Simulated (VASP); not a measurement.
# LaS (Fm-3m) in VASP: a series of runs

LaS is run at these levels: PBEsol+D3(BJ); tasks: single point.

Everything below comes from runs of VASP 6.6.1. Logs are shortened: lines on timing, memory, paths and dates and some standing lists are left out, and cuts for length are marked.

## (1) The cell of the first run

The structure is cubic, space group Fm-3m (No. 225). The conventional cell has a = 5.741 Å, b = 5.741 Å, c = 5.741 Å, α = 90.00°, β = 90.00°, γ = 90.00°. Within 3.8 Å of La (site symmetry m-3m) lie 6 S at 2.87 Å. Within 3.8 Å of S (site symmetry m-3m) lie 6 La at 2.87 Å.

## (2) Single point, PBEsol+D3(BJ)

The input, INCAR:

```
PREC     = Accurate       # precision mode
ENCUT    = 500            # plane-wave cutoff, eV
EDIFF    = 1E-6           # SCF threshold, eV
ISMEAR   = 0              # smearing method
SIGMA    = 0.1            # smearing width, eV
LREAL    = F              # projectors in reciprocal space
LASPH    = T              # aspherical terms in the spheres
NELM     = 200            # most SCF steps
ALGO     = Normal         # electronic algorithm
ISIF     = 2              # what is computed and relaxed
LWAVE    = F              # write WAVECAR
LCHARG   = T              # write CHGCAR
GGA      = PS             # functional
IVDW     = 12             # dispersion correction
LELF     = T              # ELF
LVHAR    = T            
NBANDS   = 16             # bands
GGA_COMPAT= F            
LMAXMIX  = 6              # l up to which the mixer works
```

The input, KPOINTS:

```
Automatic mesh
0
Gamma
  14 14 14
```

The input, POSCAR:

```
LaS
1.0
    0.0000000000      2.8705014682      2.8705014682
    2.8705014682      0.0000000000      2.8705014682
    2.8705014682      2.8705014682      0.0000000000
La S
1 1
Direct
    0.0000000000      0.0000000000      0.0000000000
    0.5000000000      0.5000000000      0.5000000000
```

Potentials or basis: VASP PAW PBE potentials, release 64 (La, S).

Run with:

```sh
$ cat potpaw_PBE.64/La/POTCAR potpaw_PBE.64/S/POTCAR > POTCAR
$ mpirun -np 1 vasp_std > vasp.out
```

OUTCAR:

```text
PREC = Accurate
   ENCUT = 500
   EDIFF = 1E-6
   ISMEAR = 0
   LREAL = F
   LASPH = T
   NELM = 200
   ISIF = 2
   GGA = PS
   IVDW = 12
 IVDW          = 12

 ion  position               nearest neighbor table
   1  0.000  0.000  0.000-   2 2.87   2 2.87   2 2.87   2 2.87   2 2.87   2 2.87
   2  0.500  0.500  0.500-   1 2.87   1 2.87   1 2.87   1 2.87   1 2.87   1 2.87

  LATTYP: Found a face centered cubic cell.
 ALAT       =     5.7410029364

  Lattice vectors:

 A1 = (   0.0000000000,   2.8705014682,   2.8705014682)
 A2 = (   2.8705014682,   0.0000000000,   2.8705014682)
 A3 = (   2.8705014682,   2.8705014682,   0.0000000000)

Analysis of symmetry for initial positions (statically):
=====================================================================
 Subroutine PRICEL returns:
 Original cell was already a primitive cell.

 Routine SETGRP: Setting up the symmetry group for a
 face centered cubic supercell.

 Subroutine GETGRP returns: Found 48 space group operations
 (whereof 48 operations were pure point group operations)
 out of a pool of 48 trial point group operations.

The static configuration has the point symmetry O_h .

Analysis of symmetry for dynamics (positions and initial velocities):
=====================================================================
 Subroutine PRICEL returns:
 Original cell was already a primitive cell.

 Routine SETGRP: Setting up the symmetry group for a
 face centered cubic supercell.

 Subroutine GETGRP returns: Found 48 space group operations
 (whereof 48 operations were pure point group operations)
 out of a pool of 48 trial point group operations.

The dynamic configuration has the point symmetry O_h .

 Subroutine INISYM returns: Found 48 space group operations
 (whereof 48 operations are pure point group operations),
 and found     1 'primitive' translations

----------------------------------------------------------------------------------------

                                     Primitive cell

  volume of cell :      47.3046

  direct lattice vectors                    reciprocal lattice vectors
     0.000000000  2.870501468  2.870501468    -0.174185593  0.174185593  0.174185593
     2.870501468  0.000000000  2.870501468     0.174185593 -0.174185593  0.174185593
     2.870501468  2.870501468  0.000000000     0.174185593  0.174185593 -0.174185593

  length of vectors
     4.059502107  4.059502107  4.059502107     0.301698297  0.301698297  0.301698297
[... 80 lines left out ...]
   NELM   =    200;   NELMIN=  2; NELMDL= -5     # of ELM steps
   EDIFF  = 0.1E-05   stopping-criterion for ELM
   LREAL  =      F    real-space projection
   EDIFFG = 0.1E-04   stopping-criterion for IOM
   NSW    =      0    number of steps for IOM
   IBRION =     -1    ionic relax: 0-MD 1-quasi-New 2-CG
   NFREE  =      0    steps in history (QN), initial steepest desc. (CG)
   ISIF   =      2    stress and relaxation
   ISYM   =      2    0-nonsym 1-usesym 2-fastsym
   POTIM  = 0.5000    time-step for ionic-motion
   TEBEG  =    0.0;   TEEND  =   0.0 temperature during run
   PSTRESS=    0.0 pullay stress
   NELECT =      17.0000    total number of electrons
   NUPDOWN=      -1.0000    fix difference up-down
   EMIN   =  10.00;   EMAX   =-10.00  energy-range for DOS
   EFERMI =   0.00;   METHOD = LEGACY
   ISMEAR =     0;   SIGMA  =   0.10  broadening in eV -4-tet -1-fermi 0-gaus
   EFERMI_NEDOS =   21; number of points for ismear=-14 and -15
   IALGO  =     38    algorithm
   IMIX   =      4    mixing-type and parameters
     AMIX     =   0.40;   BMIX     =  1.00
     AMIX_MAG =   1.60;   BMIX_MAG =  1.00
  volume/ion in A,a.u.               =      23.65       159.61
  Fermi-wavevector in a.u.,A,eV,Ry     =   1.163921  2.199491 18.431965  1.354711
  Thomas-Fermi vector in A             =   2.300465
   LORBIT       =      0    0 simple, 1 ext, 2 COOP (PROOUT), +10 PAW based schemes
   GGA     = PS    functional components
   LHFCALC =     F    Hartree Fock is set to
   AEXX    =    0.0000 exact exchange contribution
   IVDW    =    12    specifies the selected vdW correction
   LEPSILON=     F    determine dielectric tensor
   LRPA    =     F    only Hartree local field effects (RPA)
 non-spin polarized calculation
 Gauss-broadening in eV      SIGMA  =   0.10
  energy-cutoff  :      500.00
  volume of cell :       47.30
 maximum number of plane-waves:      1243
 NGX is ok and might be reduce to    30
   NGX = 15   NGY = 15   NGZ = 15

 number of electron      17.0000002 magnetization

 Free energy of the ion-electron system (eV)
  ---------------------------------------------------
  ext. energy  EPLUGINS =         0.00000000
  ---------------------------------------------------
  free energy    TOTEN  =       -14.18578925 eV

  energy without entropy =      -14.18019461  energy(sigma->0) =      -14.18299193

 E-fermi :   9.3422     XC(G=0): -10.5034

 val. band max:        9.3395176590   @ k =  -0.4286   0.2857   0.0714
 cond. band min:       9.3661438573   @ k =  -0.2857   0.5000   0.2143
 fundamental gap:      0.0266261983
 Fermi energy:         9.3421982389

 k-point     1 :       0.0000    0.0000    0.0000
  band No.  band energies     occupation
      1     -23.4667      2.00000
      2      -6.9590      2.00000
      3      -6.9590      2.00000
      4      -6.9590      2.00000
      5      -4.5880      2.00000
      6       6.1304      2.00000
[... 433 lines left out ...]
      3      -7.0797      2.00000
      4      -7.0576      2.00000
      5      -3.6161      2.00000
      6       4.3149      2.00000
[... 8 lines left out ...]
     15      11.7936      0.00000
     16      11.9736      0.00000

 [... further k-points ...]

------------------------ aborting loop because EDIFF is reached ----------------------------------------

 Edisp (eV)   -0.91649

 E8    (eV) :    -0.6567

  FORCE on cell =-STRESS in cart. coord.  units (eV):
  Direction    XX          YY          ZZ          XY          YZ          ZX
  --------------------------------------------------------------------------------------
  -------------------------------------------------------------------------------------
  Total      -0.03258    -0.03258    -0.03258    -0.00000    -0.00000     0.00000
  in kB      -1.10352    -1.10352    -1.10352    -0.00000    -0.00000     0.00000
  external pressure =       -1.10 kB  Pullay stress =        0.00 kB

 VOLUME and BASIS-vectors are now :
 -----------------------------------------------------------------------------
  energy-cutoff  :      500.00
  volume of cell :       47.30
      direct lattice vectors                 reciprocal lattice vectors
     0.000000000  2.870501468  2.870501468    -0.174185593  0.174185593  0.174185593
     2.870501468  0.000000000  2.870501468     0.174185593 -0.174185593  0.174185593
     2.870501468  2.870501468  0.000000000     0.174185593  0.174185593 -0.174185593

 POSITION                                       TOTAL-FORCE (eV/Angst)
 -----------------------------------------------------------------------------------
      0.00000      0.00000      0.00000         0.000000      0.000000     -0.000000
      2.87050      2.87050      2.87050         0.000000      0.000000      0.000000
 -----------------------------------------------------------------------------------
    total drift:                               -0.000000      0.000000      0.000000

  FREE ENERGIE OF THE ION-ELECTRON SYSTEM (eV)
  ---------------------------------------------------
  free  energy   TOTEN  =       -15.1022811059 eV

  energy  without entropy=      -15.0966864666  energy(sigma->0) =      -15.09948379
```

OSZICAR:

```text
N       E                     dE             d eps       ncg     rms          rms(c)
DAV:   1     0.131198811838E+03    0.13120E+03   -0.59592E+03  3464   0.137E+03
DAV:   2     0.677033667104E+00   -0.13052E+03   -0.11407E+03  4048   0.209E+02
DAV:   3    -0.136106361629E+02   -0.14288E+02   -0.13843E+02  4704   0.965E+01
DAV:   4    -0.143287562761E+02   -0.71812E+00   -0.70990E+00  5768   0.173E+01
DAV:   5    -0.143511125395E+02   -0.22356E-01   -0.22348E-01  4632   0.273E+00    0.518E+00
DAV:   6    -0.142046022258E+02    0.14651E+00   -0.35509E-01  4952   0.272E+00    0.345E+00
DAV:   7    -0.141847445955E+02    0.19858E-01   -0.94923E-02  5688   0.196E+00    0.140E+00
DAV:   8    -0.141851295610E+02   -0.38497E-03   -0.21769E-02  5440   0.123E+00    0.230E-01
DAV:   9    -0.141852527252E+02   -0.12316E-03   -0.38844E-03  6328   0.552E-01    0.112E-01
DAV:  10    -0.141856288546E+02   -0.37613E-03   -0.12822E-03  4872   0.254E-01    0.420E-02
DAV:  11    -0.141857386996E+02   -0.10984E-03   -0.64304E-04  6504   0.175E-01    0.381E-02
DAV:  12    -0.141857720581E+02   -0.33359E-04   -0.92602E-05  4744   0.764E-02    0.200E-02
DAV:  13    -0.141857870665E+02   -0.15008E-04   -0.66263E-05  5872   0.457E-02    0.176E-02
DAV:  14    -0.141857891600E+02   -0.20935E-05   -0.17506E-05  4960   0.314E-02    0.683E-03
DAV:  15    -0.141857892500E+02   -0.89960E-07   -0.13687E-06  3200   0.101E-02
   1 F= -.15102281E+02 E0= -.15099484E+02  d E =-.559464E-02
```

stdout:

```text
POSCAR found type information on POSCAR LaS
 POSCAR found :  2 types and       2 ions
 scaLAPACK will be used
 -----------------------------------------------------------------------------
|                                                                             |
|                                                                             |
|     You enforced a specific xc type in the INCAR file but a different       |
|     I HOPE YOU KNOW WHAT YOU ARE DOING!                                     |
|                                                                             |
 -----------------------------------------------------------------------------

 LDA part: xc-table for (Slater+PW92), standard interpolation
 POSCAR, INCAR and KPOINTS ok, starting setup
 FFT: planning ... GRIDC
 FFT: planning ... GRID_SOFT
 FFT: planning ... GRID
 WAVECAR not read
 entering main loop
```

Wall time 2.1 min (1 thread of Intel Xeon 8481C, shared host); peak memory 0.25 GiB.

Results:

```yaml
Free_energy: -15.1023 eV
Pressure: -0.1 GPa
Band_gap_on_the_k_mesh: zero (an odd number of electrons rules out a gap without spin polarisation)
Dispersion_energy_per_atom: -0.458 eV
```

Levels at points of the mesh, in eV from the Fermi level:
```tsv
k point	band 4	band 5	band 6	band 7	band 8	band 9	band 10	band 11	band 12	band 13
(0.00, 0.00, 0.00)	-16.30	-13.93	-3.21	-3.21	-3.21	0.16	0.16	0.16	1.22	1.22
(0.50, 0.00, 0.00)	-16.37	-12.09	-5.89	-4.85	-4.85	1.32	1.79	1.79	2.22	2.22
(0.50, 0.50, 0.00)	-16.65	-13.85	-3.48	-3.19	-3.19	-2.04	2.02	2.04	2.18	2.18
```

Caveat: the PAW data sets were made with another functional, which shifts forces and pressure a little; spin-orbit coupling is left out, which moves the levels of the heavy elements; an odd number of electrons without spin polarisation forces a metal; a magnetic or distorted state may lie lower.

## (3) Single point, PBEsol+D3(BJ)

This run uses another cell than the first one, of 17.31 Å³/atom.

INCAR, as its differences from that of step 2:

```diff
@@ -11,7 +11,5 @@
 LWAVE    = F              # write WAVECAR
-LCHARG   = T              # write CHGCAR
+LCHARG   = F              # write CHGCAR
 GGA      = PS             # functional
 IVDW     = 12             # dispersion correction
-LELF     = T              # ELF
-LVHAR    = T            
 NBANDS   = 16             # bands
```

The input, KPOINTS:

```
regular mesh
0
Gamma
  14 14 14
```

The input, POSCAR:

```
LaS
1.0
    0.0000000000      2.5870658742      2.5870658742
    2.5870658742      0.0000000000      2.5870658742
    2.5870658742      2.5870658742      0.0000000000
La S
1 1
Direct
    0.0000000000      0.0000000000      0.0000000000
    0.5000000000      0.5000000000      0.5000000000
```

Potentials or basis: VASP PAW PBE potentials, release 64 (La, S).

Run with:

```sh
$ cat potpaw_PBE.64/La/POTCAR potpaw_PBE.64/S/POTCAR > POTCAR
$ mpirun -np 1 vasp_std > vasp.out
```

Wall time 80 s (1 thread of Intel Xeon (Emerald Rapids), shared host); peak memory 0.22 GiB.

Results (log left out):

* Free energy: -13.3081 eV
* Pressure: 59.7 GPa
* Band gap on the k mesh: zero (an odd number of electrons rules out a gap without spin polarisation)
* Dispersion energy per atom: -0.632 eV

Levels at points of the mesh, in eV from the Fermi level:
| k point | band 7 | band 8 | band 9 | band 10 | band 11 | band 12 |
| --- | --- | --- | --- | --- | --- | --- |
| (0.00, 0.00, 0.00) | -2.85 | -2.85 | 0.10 | 0.10 | 0.10 | 1.64 |
| (0.50, 0.00, 0.00) | -5.46 | -5.46 | 2.26 | 2.93 | 2.93 | 3.90 |
| (0.50, 0.50, 0.00) | -2.12 | -2.12 | -1.46 | 3.51 | 3.51 | 3.72 |

Caveat: the cell stands under pressure; the PAW data sets were made with another functional, which shifts forces and pressure a little; spin-orbit coupling is left out, which moves the levels of the heavy elements; an odd number of electrons without spin polarisation forces a metal; a magnetic or distorted state may lie lower.

## (4) Single point, PBEsol+D3(BJ)

This run uses another cell than the first one, of 19.39 Å³/atom.

The input, INCAR:

```
PREC = Accurate
ENCUT = 500
EDIFF = 1E-6
ISMEAR = 0
SIGMA = 0.1
LREAL = F
LASPH = T
NELM = 200
ALGO = Normal
ISIF = 2
LWAVE = F
LCHARG = T
GGA = PS
IVDW = 12
LELF = T
LVHAR = T
NBANDS = 16
GGA_COMPAT = F
LMAXMIX = 6
```

The input, KPOINTS:

```
Automatic mesh
0
Gamma
  12 12 12
```

The input, POSCAR:

```
LaS
1.0
    0.0000000000      2.6864678452      2.6864678452
    2.6864678452      0.0000000000      2.6864678452
    2.6864678452      2.6864678452      0.0000000000
La S
1 1
Direct
    0.0000000000      0.0000000000      0.0000000000
    0.5000000000      0.5000000000      0.5000000000
```

Run with:

```sh
$ cat potpaw_PBE.64/La/POTCAR potpaw_PBE.64/S/POTCAR > POTCAR
$ mpirun -np 1 vasp_std > vasp.out
```

Wall time 49 s (1 thread of Intel Xeon 8481C, shared host); peak memory 0.21 GiB.

Results (log left out):

```yaml
Free_energy: -14.4428 eV
Pressure: 29.8 GPa
Band_gap_on_the_k_mesh: zero (an odd number of electrons rules out a gap without spin polarisation)
Dispersion_energy_per_atom: -0.563 eV
```

Levels at points of the mesh, in eV from the Fermi level:
```tsv
k point	band 5	band 6	band 7	band 8	band 9	band 10	band 11	band 12
(0.00, 0.00, 0.00)	-13.98	-3.05	-3.05	-3.05	0.12	0.12	0.12	1.46
(0.50, 0.00, 0.00)	-10.93	-6.22	-5.26	-5.26	1.87	2.50	2.50	3.23
(0.50, 0.50, 0.00)	-14.21	-2.65	-2.65	-2.57	-2.43	2.93	2.94	3.18
```

Caveat: the cell stands under pressure; the PAW data sets were made with another functional, which shifts forces and pressure a little; spin-orbit coupling is left out, which moves the levels of the heavy elements; an odd number of electrons without spin polarisation forces a metal; a magnetic or distorted state may lie lower.

## (5) Single point, PBEsol+D3(BJ)

This run uses another cell than the first one, of 25.08 Å³/atom.

The input, INCAR:

```
SYSTEM = LaS
PREC = Accurate
ENCUT = 500
EDIFF = 1E-6
ISMEAR = 0
SIGMA = 0.1
LREAL = .False.
LASPH = .True.
NELM = 200
ALGO = Normal
ISIF = 2
LWAVE = .False.
LCHARG = .False.
GGA = PS
IVDW = 12
NBANDS = 16
GGA_COMPAT = .False.
LMAXMIX = 6
```

The input, KPOINTS:

```
Automatic mesh
0
Gamma
  6 6 6
  0 0 0
```

The input, POSCAR:

```
LaS
1.0
    0.0000000000      2.9270000000      2.9270000000
    2.9270000000      0.0000000000      2.9270000000
    2.9270000000      2.9270000000      0.0000000000
La S
1 1
Direct
    0.0000000000      0.0000000000      0.0000000000
    0.5000000000      0.5000000000      0.5000000000
```

Run with:

```sh
$ cat potpaw_PBE.64/La/POTCAR potpaw_PBE.64/S/POTCAR > POTCAR
$ mpirun -np 1 vasp_std > vasp.out
```

Wall time 12 s (1 thread of Intel Xeon 8481C, shared host); peak memory 0.19 GiB.

The run converged. Its results:

- Free energy: -15.0810 eV
- Pressure: -5.2 GPa
- Band gap on the k mesh: zero (an odd number of electrons rules out a gap without spin polarisation)
- Dispersion energy per atom: -0.431 eV

Levels at points of the mesh, in eV from the Fermi level:
```tsv
k point	band 4	band 5	band 6	band 7	band 8	band 9	band 10	band 11	band 12	band 13
(0.00, 0.00, 0.00)	-16.65	-13.97	-3.34	-3.34	-3.34	0.05	0.05	0.05	1.04	1.04
(0.50, 0.00, 0.00)	-16.71	-12.43	-5.88	-4.84	-4.84	1.05	1.47	1.47	1.83	1.83
(0.50, 0.50, 0.00)	-16.93	-13.86	-3.77	-3.39	-3.39	-2.02	1.66	1.67	1.80	1.80
```

Caveat: the cell stands under tension; the PAW data sets were made with another functional, which shifts forces and pressure a little; spin-orbit coupling is left out, which moves the levels of the heavy elements; an odd number of electrons without spin polarisation forces a metal; a magnetic or distorted state may lie lower.

## (6) Summary

| cell | k mesh | gap on the mesh (eV) | pressure (GPa) |
| --- | --- | --- | --- |
| a = 4.060 Å, angles 60.0°, 2 atoms | 14 × 14 × 14 | none | -0.1 |
| a = 3.659 Å, angles 60.0°, 2 atoms | 14 × 14 × 14 | none | 59.7 |
| a = 3.799 Å, angles 60.0°, 2 atoms | 12 × 12 × 12 | none | 29.8 |
| a = 4.139 Å, angles 60.0°, 2 atoms | 6 × 6 × 6 | none | -5.2 |

Alike in all rows: task single point; level PBEsol+D3(BJ); potentials or basis VASP PAW PBE potentials, release 64 (La, S); no spin polarisation; cutoff (eV) 500; smearing gaussian 0.1 eV.

Caveats: the PAW data sets were made with another functional, which shifts forces and pressure a little; spin-orbit coupling is left out, which moves the levels of the heavy elements; an odd number of electrons without spin polarisation forces a metal; a magnetic or distorted state may lie lower; the cell stands under pressure (at least some runs); the cell stands under tension (at least some runs).

Absolute energies hang on the potentials; compare differences alone.

The gap in the log of VASP goes by the Fermi energy; the results here count the filled bands.